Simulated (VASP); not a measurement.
# K2TaCl6 (Fm-3m) in VASP: single point with PBEsol

Aim: the single point of K2TaCl6 with PBEsol.

Program: VASP 6.6.1. These are calculated values, not measurements. Logs are shortened: lines on timing, memory, paths and dates and some standing lists are left out, and cuts for length are marked.

## 1. The cell of the first run

The structure is cubic, space group Fm-3m (No. 225). The conventional cell has a = 9.993 Å, b = 9.993 Å, c = 9.993 Å, α = 90.00°, β = 90.00°, γ = 90.00°. Within 4.6 Å of K (site symmetry -43m) lie 12 Cl at 3.53 Å and 4 Ta at 4.33 Å. Ta (site symmetry m-3m) has 6 Cl at 2.40 Å within 3.2 Å. Cl (site symmetry 4mm) has 1 Ta at 2.40 Å within 3.2 Å.

## 2. Single point, PBEsol

INCAR reads:

```
SYSTEM = K2TaCl6
  PREC = Accurate
  ENCUT = 520
  EDIFF = 1E-6
  ISMEAR = 0
  SIGMA = 0.1
  LREAL = .FALSE.
  LASPH = .TRUE.
  NELM = 100
  ALGO = Normal
  ISIF = 2
  LWAVE = .FALSE.
  LCHARG = .FALSE.
  GGA = PS
  NBANDS = 46
```

KPOINTS reads:

```
Automatic mesh
0
G
  4 4 4
  0 0 0
```

POSCAR reads:

```
K2TaCl6
1.0
    0.0000000000      4.9967500000      4.9967500000
    4.9967500000      0.0000000000      4.9967500000
    4.9967500000      4.9967500000      0.0000000000
K Ta Cl
2 1 6
Direct
    0.7500000000      0.7500000000      0.7500000000
    0.2500000000      0.2500000000      0.2500000000
    0.0000000000      0.0000000000      0.0000000000
    0.7601000000      0.2399000000      0.7601000000
    0.7601000000      0.2399000000      0.2399000000
    0.2399000000      0.7601000000      0.2399000000
    0.2399000000      0.7601000000      0.7601000000
    0.7601000000      0.7601000000      0.2399000000
    0.2399000000      0.2399000000      0.7601000000
```

Potentials or basis: VASP PAW PBE potentials, release 64 (K_sv, Ta_pv, Cl).

Command:

```console
$ cat potpaw_PBE.64/K_sv/POTCAR potpaw_PBE.64/Ta_pv/POTCAR potpaw_PBE.64/Cl/POTCAR > POTCAR
$ mpirun -np 1 vasp_std > vasp.out
```

OUTCAR:

```text
SYSTEM = K2TaCl6
   PREC = Accurate
   ENCUT = 520
   EDIFF = 1E-6
   ISMEAR = 0
   LREAL = .FALSE.
   LASPH = .TRUE.
   NELM = 100
   ISIF = 2
   GGA = PS

 ion  position               nearest neighbor table
   1  0.750  0.750  0.750-
   2  0.250  0.250  0.250-
   3  0.000  0.000  0.000-   4 2.40   5 2.40   6 2.40   7 2.40   8 2.40   9 2.40
   4  0.760  0.240  0.760-   3 2.40
   5  0.760  0.240  0.240-   3 2.40
   6  0.240  0.760  0.240-   3 2.40
   7  0.240  0.760  0.760-   3 2.40
   8  0.760  0.760  0.240-   3 2.40
   9  0.240  0.240  0.760-   3 2.40

  LATTYP: Found a face centered cubic cell.
 ALAT       =     9.9935000000

  Lattice vectors:

 A1 = (   0.0000000000,   4.9967500000,   4.9967500000)
 A2 = (   4.9967500000,   0.0000000000,   4.9967500000)
 A3 = (   4.9967500000,   4.9967500000,   0.0000000000)

Analysis of symmetry for initial positions (statically):
=====================================================================
 Subroutine PRICEL returns:
 Original cell was already a primitive cell.

 Routine SETGRP: Setting up the symmetry group for a
 face centered cubic supercell.

 Subroutine GETGRP returns: Found 48 space group operations
 (whereof 48 operations were pure point group operations)
 out of a pool of 48 trial point group operations.

The static configuration has the point symmetry O_h .

Analysis of symmetry for dynamics (positions and initial velocities):
=====================================================================
 Subroutine PRICEL returns:
 Original cell was already a primitive cell.

 Routine SETGRP: Setting up the symmetry group for a
 face centered cubic supercell.

 Subroutine GETGRP returns: Found 48 space group operations
 (whereof 48 operations were pure point group operations)
 out of a pool of 48 trial point group operations.

The dynamic configuration has the point symmetry O_h .

 Subroutine INISYM returns: Found 48 space group operations
 (whereof 48 operations are pure point group operations),
 and found     1 'primitive' translations

----------------------------------------------------------------------------------------

                                     Primitive cell

  volume of cell :     249.5128

  direct lattice vectors                    reciprocal lattice vectors
     0.000000000  4.996750000  4.996750000    -0.100065042  0.100065042  0.100065042
     4.996750000  0.000000000  4.996750000     0.100065042 -0.100065042  0.100065042
     4.996750000  4.996750000  0.000000000     0.100065042  0.100065042 -0.100065042

  length of vectors
     7.066471618  7.066471618  7.066471618     0.173317737  0.173317737  0.173317737

  position of ions in fractional coordinates (direct lattice)
     0.750000000  0.750000000  0.750000000
     0.250000000  0.250000000  0.250000000
     0.000000000  0.000000000  0.000000000
     0.760100000  0.239900000  0.760100000
     0.760100000  0.239900000  0.239900000
     0.239900000  0.760100000  0.239900000
     0.239900000  0.760100000  0.760100000
     0.760100000  0.760100000  0.239900000
     0.239900000  0.239900000  0.760100000

  ion indices of the primitive-cell ions
   primitive index   ion index
                 1           1
                 2           2
                 3           3
                 4           4
                 5           5
                 6           6
                 7           7
                 8           8
                 9           9

----------------------------------------------------------------------------------------

 KPOINTS: Automatic mesh

Automatic generation of k-mesh.
 Grid dimensions read from file:
 generate k-points for:    4    4    4

 Generating k-lattice:

  Cartesian coordinates                     Fractional coordinates (reciprocal lattice)
    -0.025016261  0.025016261  0.025016261     0.250000000  0.000000000  0.000000000
     0.025016261 -0.025016261  0.025016261     0.000000000  0.250000000  0.000000000
     0.025016261  0.025016261 -0.025016261     0.000000000  0.000000000  0.250000000

  Length of vectors
     0.043329434  0.043329434  0.043329434

  Shift w.r.t. Gamma in fractional coordinates (k-lattice)
     0.000000000  0.000000000  0.000000000

 Subroutine IBZKPT returns following result:
 ===========================================

 Found      8 irreducible k-points:

 Following reciprocal coordinates:
            Coordinates               Weight
  0.000000  0.000000  0.000000      1.000000
  0.250000  0.000000  0.000000      8.000000
  0.500000  0.000000  0.000000      4.000000
  0.250000  0.250000  0.000000      6.000000
  0.500000  0.250000  0.000000     24.000000
 -0.250000  0.250000  0.000000     12.000000
  0.500000  0.500000  0.000000      3.000000
 -0.250000  0.500000  0.250000      6.000000
   k-points           NKPTS =      8   k-points in BZ     NKDIM =      8   number of bands    NBANDS=     46
   number of dos      NEDOS =    301   number of ions     NIONS =      9
   total plane-waves  NPLWV = 157464
   dimension x,y,z NGX =    54 NGY =   54 NGZ =   54
   dimension x,y,z NGXF=   108 NGYF=  108 NGZF=  108
   ions per type =               2   1   6
   NGX,Y,Z   is equivalent  to a cutoff of  12.70, 12.70, 12.70 a.u.
   NGXF,Y,Z  is equivalent  to a cutoff of  25.41, 25.41, 25.41 a.u.
 SYSTEM =  K2TaCl6
   PREC   = accura    normal or accurate (medium, high low for compatibility)
   ISTART =      0    job   : 0-new  1-cont  2-samecut
   ICHARG =      2    charge: 1-file 2-atom 10-const
   ISPIN  =      1    spin polarized calculation?
   LNONCOLLINEAR =      F non collinear calculations
   LSORBIT =      F    spin-orbit coupling
   LASPH  =      T    aspherical Exc in radial PAW
   ENCUT  =  520.0 eV  38.22 Ry    6.18 a.u.  13.14 13.14 13.14*2*pi/ulx,y,z
   NELM   =    100;   NELMIN=  2; NELMDL= -5     # of ELM steps
   EDIFF  = 0.1E-05   stopping-criterion for ELM
   LREAL  =      F    real-space projection
   EDIFFG = 0.1E-04   stopping-criterion for IOM
   NSW    =      0    number of steps for IOM
   IBRION =     -1    ionic relax: 0-MD 1-quasi-New 2-CG
   NFREE  =      0    steps in history (QN), initial steepest desc. (CG)
   ISIF   =      2    stress and relaxation
   ISYM   =      2    0-nonsym 1-usesym 2-fastsym
   POTIM  = 0.5000    time-step for ionic-motion
   TEBEG  =    0.0;   TEEND  =   0.0 temperature during run
   PSTRESS=    0.0 pullay stress
   NELECT =      71.0000    total number of electrons
   NUPDOWN=      -1.0000    fix difference up-down
   EMIN   =  10.00;   EMAX   =-10.00  energy-range for DOS
   EFERMI =   0.00;   METHOD = LEGACY
   ISMEAR =     0;   SIGMA  =   0.10  broadening in eV -4-tet -1-fermi 0-gaus
   EFERMI_NEDOS =   21; number of points for ismear=-14 and -15
   IALGO  =     38    algorithm
   IMIX   =      4    mixing-type and parameters
     AMIX     =   0.40;   BMIX     =  1.00
     AMIX_MAG =   1.60;   BMIX_MAG =  1.00
  volume/ion in A,a.u.               =      27.72       187.09
  Fermi-wavevector in a.u.,A,eV,Ry     =   1.076787  2.034833 15.775564  1.159471
  Thomas-Fermi vector in A             =   2.212681
   LORBIT       =      0    0 simple, 1 ext, 2 COOP (PROOUT), +10 PAW based schemes
   GGA     = PS    functional components
   LHFCALC =     F    Hartree Fock is set to
   AEXX    =    0.0000 exact exchange contribution
   IVDW    =     0    specifies the selected vdW correction
   LEPSILON=     F    determine dielectric tensor
   LRPA    =     F    only Hartree local field effects (RPA)
 non-spin polarized calculation
 Gauss-broadening in eV      SIGMA  =   0.10
  energy-cutoff  :      520.00
  volume of cell :      249.51
 maximum number of plane-waves:      6754
 NGX is ok and might be reduce to    54
   NGX = 27   NGY = 27   NGZ = 27

 number of electron      71.0000001 magnetization

 Free energy of the ion-electron system (eV)
  ---------------------------------------------------
  ext. energy  EPLUGINS =         0.00000000
  ---------------------------------------------------
  free energy    TOTEN  =       -41.13069997 eV

  energy without entropy =      -41.08147107  energy(sigma->0) =      -41.10608552

 E-fermi :   2.7473     XC(G=0):  -8.3583

 val. band max:        2.7246603419   @ k =   0.2500   0.0000   0.0000
 cond. band min:       2.7636233369   @ k =   0.5000   0.2500   0.0000
 fundamental gap:      0.0389629950
 Fermi energy:         2.7473029072

 k-point     1 :       0.0000    0.0000    0.0000
  band No.  band energies     occupation
      1     -33.8789      2.00000
      2     -33.8789      2.00000
      3     -33.8789      2.00000
      4     -28.3752      2.00000
      5     -28.3733      2.00000
      6     -14.3369      2.00000
[... 38 lines left out ...]
     45       6.7638      0.00000
     46       7.1629      0.00000

 k-point     2 :       0.2500    0.0000    0.0000
  band No.  band energies     occupation
      1     -33.8790      2.00000
      2     -33.8790      2.00000
      3     -33.8790      2.00000
      4     -28.3749      2.00000
      5     -28.3735      2.00000
      6     -14.2898      2.00000
[... 38 lines left out ...]
     45       7.2654      0.00000
     46       7.4183      0.00000

 k-point     3 :       0.5000    0.0000    0.0000
  band No.  band energies     occupation
      1     -33.8790      2.00000
      2     -33.8790      2.00000
      3     -33.8790      2.00000
      4     -28.3742      2.00000
      5     -28.3742      2.00000
      6     -14.2288      2.00000
[... 234 lines left out ...]
     45       8.0113      0.00000
     46       8.3411      0.00000

 k-point     8 :      -0.2500    0.5000    0.2500
  band No.  band energies     occupation
      1     -33.8790      2.00000
      2     -33.8790      2.00000
      3     -33.8790      2.00000
      4     -28.3742      2.00000
      5     -28.3742      2.00000
      6     -14.1967      2.00000
[... 38 lines left out ...]
     45       8.1029      0.00000
     46       8.1950      0.00000

------------------------ aborting loop because EDIFF is reached ----------------------------------------

  FORCE on cell =-STRESS in cart. coord.  units (eV):
  Direction    XX          YY          ZZ          XY          YZ          ZX
  --------------------------------------------------------------------------------------
  -------------------------------------------------------------------------------------
  Total       -1.2381003     -1.2381003     -1.2381003     -0.0000000     -0.0000000      0.0000000
  in kB       -7.9501178     -7.9501178     -7.9501178     -0.0000000     -0.0000000      0.0000000
  external PRESSURE =      -7.9501178 kB  Pullay stress =       0.0000000 kB

 VOLUME and BASIS-vectors are now :
 -----------------------------------------------------------------------------
  energy-cutoff  :      520.00
  volume of cell :      249.51
      direct lattice vectors                 reciprocal lattice vectors
     0.000000000  4.996750000  4.996750000    -0.100065042  0.100065042  0.100065042
     4.996750000  0.000000000  4.996750000     0.100065042 -0.100065042  0.100065042
     4.996750000  4.996750000  0.000000000     0.100065042  0.100065042 -0.100065042

 POSITION                                       TOTAL-FORCE (eV/Angst)
 -----------------------------------------------------------------------------------
      7.49512      7.49512      7.49512         0.000000     -0.000000      0.000000
      2.49837      2.49837      2.49837        -0.000000     -0.000000     -0.000000
      0.00000      0.00000      0.00000         0.000000      0.000000      0.000000
      4.99675      7.59606      4.99675         0.000000      0.004432      0.000000
      2.39744      4.99675      4.99675        -0.004432      0.000000      0.000000
      4.99675      2.39744      4.99675         0.000000     -0.004432      0.000000
      7.59606      4.99675      4.99675         0.004432      0.000000      0.000000
      4.99675      4.99675      7.59606         0.000000      0.000000      0.004432
      4.99675      4.99675      2.39744         0.000000      0.000000     -0.004432
 -----------------------------------------------------------------------------------
    total drift:                               -0.000000     -0.000000      0.000000

  FREE ENERGIE OF THE ION-ELECTRON SYSTEM (eV)
  ---------------------------------------------------
  free  energy   TOTEN  =       -41.1306999702 eV

  energy  without entropy=      -41.0814710733  energy(sigma->0) =      -41.10608552
```

Wall time 2.1 min (1 thread of Intel Xeon Platinum 8124M at 3.00GHz (Skylake/Cascade Lake), shared host); peak memory 0.43 GiB.

Results:

| Property | Result |
| --- | --- |
| Free energy | -41.1307 eV |
| Pressure | -0.8 GPa |
| Largest force | 0.004 eV/Å |
| Band gap on the k mesh | zero (an odd number of electrons rules out a gap without spin polarisation) |

Forces in eV/Å, atoms in the order of the input:
```
K    0.000  0.000  0.000
K    0.000  0.000  0.000
Ta   0.000  0.000  0.000
Cl   0.000  0.004  0.000
Cl  -0.004  0.000  0.000
Cl   0.000 -0.004  0.000
Cl   0.004  0.000  0.000
Cl   0.000  0.000  0.004
Cl   0.000  0.000 -0.004
```

Caveat: the PAW data sets were made with another functional, which shifts forces and pressure a little; spin-orbit coupling is left out, which moves the levels of the heavy elements; an odd number of electrons without spin polarisation forces a metal; a magnetic or distorted state may lie lower.
